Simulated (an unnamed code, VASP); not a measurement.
# Cross-check of HgBr2 between VASP and the unnamed code

Wanted: the spread between two codes on one cell, functional and k mesh. The cell is taken from a series of runs on this material, whose earlier steps may have relaxed or scaled it; both programs get it as it stands.

Program: the unnamed code. Level of theory: plane waves, with VASP 6.6.1 beside it; single point at PBEsol. Results are calculated unless marked as measured.

## Step 1: The starting structure

The cell holds 24 atoms: 8 Hg and 16 Br. Cell: a = 8.118 Å, b = 8.118 Å, c = 12.500 Å, α = 90.0°, β = 90.0°, γ = 113.7°. It derives from HgBr2.

## Step 2: unnamed code: single point, PBEsol

The unnamed code runs on its default PAW (the set named soft_2) files.

A single point gives forces, pressure and levels at one fixed geometry, so differences don't come from the geometry; what else differs is listed under the comparison.

input.yaml

```yaml
crystal:
  lattice:
    - [4.441941, -6.794825, 0.0]
    - [4.441941, 6.794825, 0.0]
    - [0.0, 0.0, 12.50042]
  atoms:
    - { symbol: Hg, position: [0.2974727679, 0.2106586998, 0.0307203518] }
    - { symbol: Hg, position: [0.5714840716, 0.8089016652, 0.8899236986] }
    - { symbol: Hg, position: [0.9455006881, 0.7040304516, 0.9757096162] }
    - { symbol: Hg, position: [0.9595835369, 0.5637246295, 0.209612637] }
    - { symbol: Hg, position: [0.9632152158, 0.4715064521, 0.6239695946] }
    - { symbol: Hg, position: [0.345630544, 0.1203499812, 0.5687646495] }
    - { symbol: Hg, position: [0.7069095235, 0.5853449211, 0.3769665339] }
    - { symbol: Hg, position: [0.3406378814, 0.6132529965, 0.3577571794] }
    - { symbol: Br, position: [0.1818198053, 0.2631491846, 0.3890799669] }
    - { symbol: Br, position: [0.0361385164, 0.6902601458, 0.4685784958] }
    - { symbol: Br, position: [0.7535799825, 0.2846663607, 0.3352890543] }
    - { symbol: Br, position: [0.350918107, 0.9352410293, 0.296100851] }
    - { symbol: Br, position: [0.2549938242, 0.0862094921, 0.831309668] }
    - { symbol: Br, position: [0.3683417418, 0.5114617045, 0.8180493135] }
    - { symbol: Br, position: [0.7774468948, 0.0638862071, 0.016099715] }
    - { symbol: Br, position: [0.7754706979, 0.4336426155, 0.8403525642] }
    - { symbol: Br, position: [0.1017467431, 0.4505820699, 0.0301040845] }
    - { symbol: Br, position: [0.0128235207, 0.889708503, 0.20297478] }
    - { symbol: Br, position: [0.5570420339, 0.4824488103, 0.1497139296] }
    - { symbol: Br, position: [0.3591251193, 0.8999550891, 0.0392883119] }
    - { symbol: Br, position: [0.6333383742, 0.1379044226, 0.6509914867] }
    - { symbol: Br, position: [0.4372444404, 0.5488427229, 0.551340595] }
    - { symbol: Br, position: [0.0519247328, 0.2678980654, 0.7726913976] }
    - { symbol: Br, position: [0.0206064891, 0.8589128472, 0.6729790679] }
hamiltonian:
  xc: pbesol
  pseudopotentials: { kind: paw }
kpoints:
  mp_grid: { grid: [1, 1, 1] }
scf:
  occupations: { method: fermi_dirac, width: 0.3447 }
  n_extra_bands: 10
output:
  forces: true
  stress: true
  eigenvalues: true
  write_density: true
  write_potential: true
  elf: true
  volumetric_format: npy
```

The run is started by

```sh
dft run input.yaml --threads 4 --pin off --max-ram 18432MiB --backend cpu --events-out ev --progress --plain --runs-dir out
```

Numbers of over 12 decimals in the logs are rounded to 6 here.

The log of the run:

```text
scf.n_extra_bands = 10 over 136 filled bands (N_el = 272.0): the run solves 146 bands
Engine: dft, aarch64-unknown-linux-gnu
Pseudopotentials: kind: paw
Pseudopotential: Hg, paw, valence charge 20, recommended cutoff 420 eV (normal), Hg.paw
Pseudopotential: Br, paw, valence charge 7, recommended cutoff 420 eV (normal), Br.paw
Functional definition: PBEsol
  exchange = pbesol_x
  correlation = pbesol_c
Crystal: 24 atoms, lattice volume = 754.581 Å³
Basis set: ecut = 420 eV, 14729 PW (Γ), exchange–correlation on 120×120×180 points (8 copies of the dense FFT grid, shifted against one another)
Bands: 146, of which v1, the nominal top of the filled ones, is band 136 counted from 1 (135 counted from 0)
Symmetry: 1 space group operations
Space group: P1 (ITA 1), of the structure as read, at distance tolerance 9.1e-5 Å
k-points: 1
Non-local potential: Hg, projectors of the file, l = 0: 3, l = 1: 2, l = 2: 2, l = 3: 1
Non-local potential: Br, projectors of the file, l = 0: 2, l = 1: 2, l = 2: 2
PAW form: soft (Blöchl's): semilocal exchange-correlation on the pseudo side does not see the compensation charge
PAW frozen core: Hg, regenerated for the run's functional, and the local potential with it (the file was generated under x = pbe(κ = 0.804, μ = 0.219515), c = pbe(β = 0.066725))
PAW frozen core: Br, regenerated for the run's functional, and the local potential with it (the file was generated under x = pbe(κ = 0.804, μ = 0.219515), c = pbe(β = 0.066725))
PAW one-centre angular grid: Hg, 590 points (default); XC on 64 Gauss nodes
PAW one-centre angular grid: Br, 110 points (default); XC on 64 Gauss nodes
Initial density: superposition of atomic densities (neutral atoms: chi_scale 0, normalization atom), corrected by the library's trained network
Initial wavefunctions: pseudopotential atomic-orbital guess
Functional: x = pbesol(κ = 0.804, μ = 0.123457), c = pbesol(β = 0.046)
SCF iter   1: F=—  HF=-153129.726467 eV  |F-HF|=—  |Δ(HF+E_count)|=         —  Δρ=5.77e-3  dr2=5.97e-1  ethr=1.77e-3  ⟨swp⟩=6.0  Hψ=576  notcnv=0
preconditioner: auto → LDOS  [metal: Δε(μ)=0.460 eV  Ē_g=7.599 eV  σ=0.345 eV  W_gap=0.31  n_scr=154 (ndim 8)  ℏωp=19.5 eV  f_vac=0.124  D(μ)=10.56/eV (n_scr^D=46)  β→1.0]
SCF iter   2: F=—  HF=-153129.642771 eV  |F-HF|=—  |Δ(HF+E_count)|=   8.37e-2  Δρ=2.11e-3  dr2=4.93e-2  ethr=2.19e-4  ⟨swp⟩=3.0  Hψ=274  notcnv=0
SCF iter   3: F=—  HF=-153129.636894 eV  |F-HF|=—  |Δ(HF+E_count)|=   5.88e-3  Δρ=1.39e-3  dr2=2.55e-2  ethr=1.81e-5  ⟨swp⟩=2.0  Hψ=281  notcnv=0
SCF iter   4: F=—  HF=-153129.629387 eV  |F-HF|=—  |Δ(HF+E_count)|=   7.51e-3  Δρ=3.58e-4  dr2=1.45e-3  ethr=9.36e-6  ⟨swp⟩=2.0  Hψ=237  notcnv=0
SCF iter   5: F=—  HF=-153129.628884 eV  |F-HF|=—  |Δ(HF+E_count)|=   5.03e-4  Δρ=1.13e-4  dr2=1.72e-4  ethr=5.34e-7  ⟨swp⟩=2.0  Hψ=237  notcnv=0
SCF iter   6: F=—  HF=-153129.628737 eV  |F-HF|=—  |Δ(HF+E_count)|=   1.47e-4  Δρ=2.87e-5  dr2=1.21e-5  ethr=6.34e-8  ⟨swp⟩=3.0  Hψ=239  notcnv=0
SCF iter   7: F=—  HF=-153129.628136 eV  |F-HF|=—  |Δ(HF+E_count)|=   6.00e-4  Δρ=9.41e-6  dr2=1.42e-6  ethr=4.45e-9  ⟨swp⟩=2.0  Hψ=242  notcnv=0
SCF iter   8: F=—  HF=-153129.628136 eV  |F-HF|=—  |Δ(HF+E_count)|=   2.75e-7  Δρ=3.11e-6  dr2=1.25e-7  ethr=5.21e-10  ⟨swp⟩=2.0  Hψ=238  notcnv=0
SCF iter   9: F=-153129.628136 eV  HF=-153129.628136 eV  |F-HF|=1.12e-8  |Δ(HF+E_count)|=   1.11e-8  Δρ=9.91e-7  dr2=1.55e-8  ethr=3.68e-11  ⟨swp⟩=10.0  Hψ=1136  notcnv=0
SCF 1 converged in 9 iterations: F = -153129.628136 eV  dr2 = 1.55e-8
  greatest PAW one-centre occupation: 1.000 electrons in one spin orbital (limit 2), on the Hg atom at site 1 (counted from 0), in its partial waves of l = 0
SCF converged after 9 iterations
Free energy (F): -153129.628136 eV
Harris-Foulkes:  -153129.628136 eV  (|F-HF|=1.12e-8)
Internal energy: -153125.576169 eV  (E = F + TS)
E sigma→0 (E₀):  -153127.602153 eV
Entropy (-TS):   -4.051967 eV (-168.832 meV/atom)
Fermi energy:    5.117745 eV
--- Per-component energies (eV) ---
  E_band       = -4705.600375
  E_kinetic    = 6953.027183
  E_local      = -36694.621110  (includes V_loc(G=0)·N_el)
  E_nonlocal   = 1753.730330
  E_hartree    = 15376.041169
  E_xc         = -5913.133200
  E_vxc        = -3725.731748  (∫ρ·V_xc dr)
  E_paw        = -113658.973869  (= ΣΔE_a)
  E_vpaw       = -3744.097750  (= ΣTr[D̂ρ^β])
  E_aug_tail   = 0.007164  (compensation charges beyond the density's cutoff)
  E_ewald      = -20945.759370
  E_core_change = 4.105536  (= ΣΔE_core)
  E_smearing   = -4.051967  (= −TS)
  E_closure    = 0.000000  (closes the sum)
  Σ components = -153129.628136   (vs F -153129.628136, Δ=0.00e0)
--- Forces (eV/Å), atoms counted from 1 ---
  atom   1  Hg     0.66346270     0.13865906     0.26818904
  atom   2  Hg     0.46984324    -0.22447281     0.47123678
  atom   3  Hg     0.07505760     0.13252515    -0.14437809
  atom   4  Hg    -0.76756623    -1.08949784    -0.30794854
  atom   5  Hg    -0.40893350    -0.45755004     0.87301462
  atom   6  Hg    -0.49353807     0.80260838    -0.55185915
  atom   7  Hg    -0.50737465     1.02738529     0.01620899
  atom   8  Hg     0.36946346     0.39540773    -0.52543517
  atom   9  Br    -0.80022097    -0.26887152    -0.08923160
  atom  10  Br     0.11752277    -0.43479452    -0.70583781
  atom  11  Br    -0.10116812    -0.47382548    -0.18305342
  atom  12  Br     0.47512642    -1.38941279     0.85019946
  atom  13  Br    -0.23579248    -0.65594035     0.77712354
  atom  14  Br     1.86243211     0.03339922     0.10885184
  atom  15  Br    -0.00117459    -0.41672529    -0.61290601
  atom  16  Br     0.25955709     0.65827724     0.06733569
  atom  17  Br    -0.10452323    -0.31302924     0.81751076
  atom  18  Br    -0.06011299     1.36042950    -0.56339626
  atom  19  Br    -0.28062350     0.21987593    -0.20621064
  atom  20  Br    -0.52977264     0.33775327    -0.01985186
  atom  21  Br     0.26932265    -0.42109593    -0.16761136
  atom  22  Br     0.78805667    -0.39640784     0.88695744
  atom  23  Br    -1.21003441     1.24914065    -1.17413311
  atom  24  Br     0.15108802     0.18616834     0.11529367
  max |Σ_I F_I| component: 9.74e-5 eV/Å
--- Stress (GPa, compression-positive) ---
        2.671323      -0.706496       1.267848
       -0.706496       1.656074      -0.150157
        1.267848      -0.150157       1.811869
  P = ⅓ Tr σ = 2.0464 GPa (20.464 kbar)
--- Band table (eV) ---
  k-point 0: bands = [... 132 lower, 4.4852, 4.5782, 4.6740, 4.8277, 4.9896, 5.5051, 5.6994, 5.8830, ... 6 higher]
```

The job ended after 4.5 s (4 threads of Arm Neoverse V1, shared host; peak memory 0.77 GiB).

The run ends at a pressure of 2.05 GPa, with forces up to 2.1 eV/Å.

(Part 1 of 2 ends here.)

[Lines on the potential files, build, host, timing and source positions are cut from VASP's logs without a mark.]

[Logs are printed without paths, hosts, clocks, repeated set-up lines and the standing remarks that a program may print on its own settings, such as how far it seeks lower states.]

[Hosts, paths, dates, database ids (printed as entryN), source tags and the programs' standing remarks are cut or masked in the printed files.]
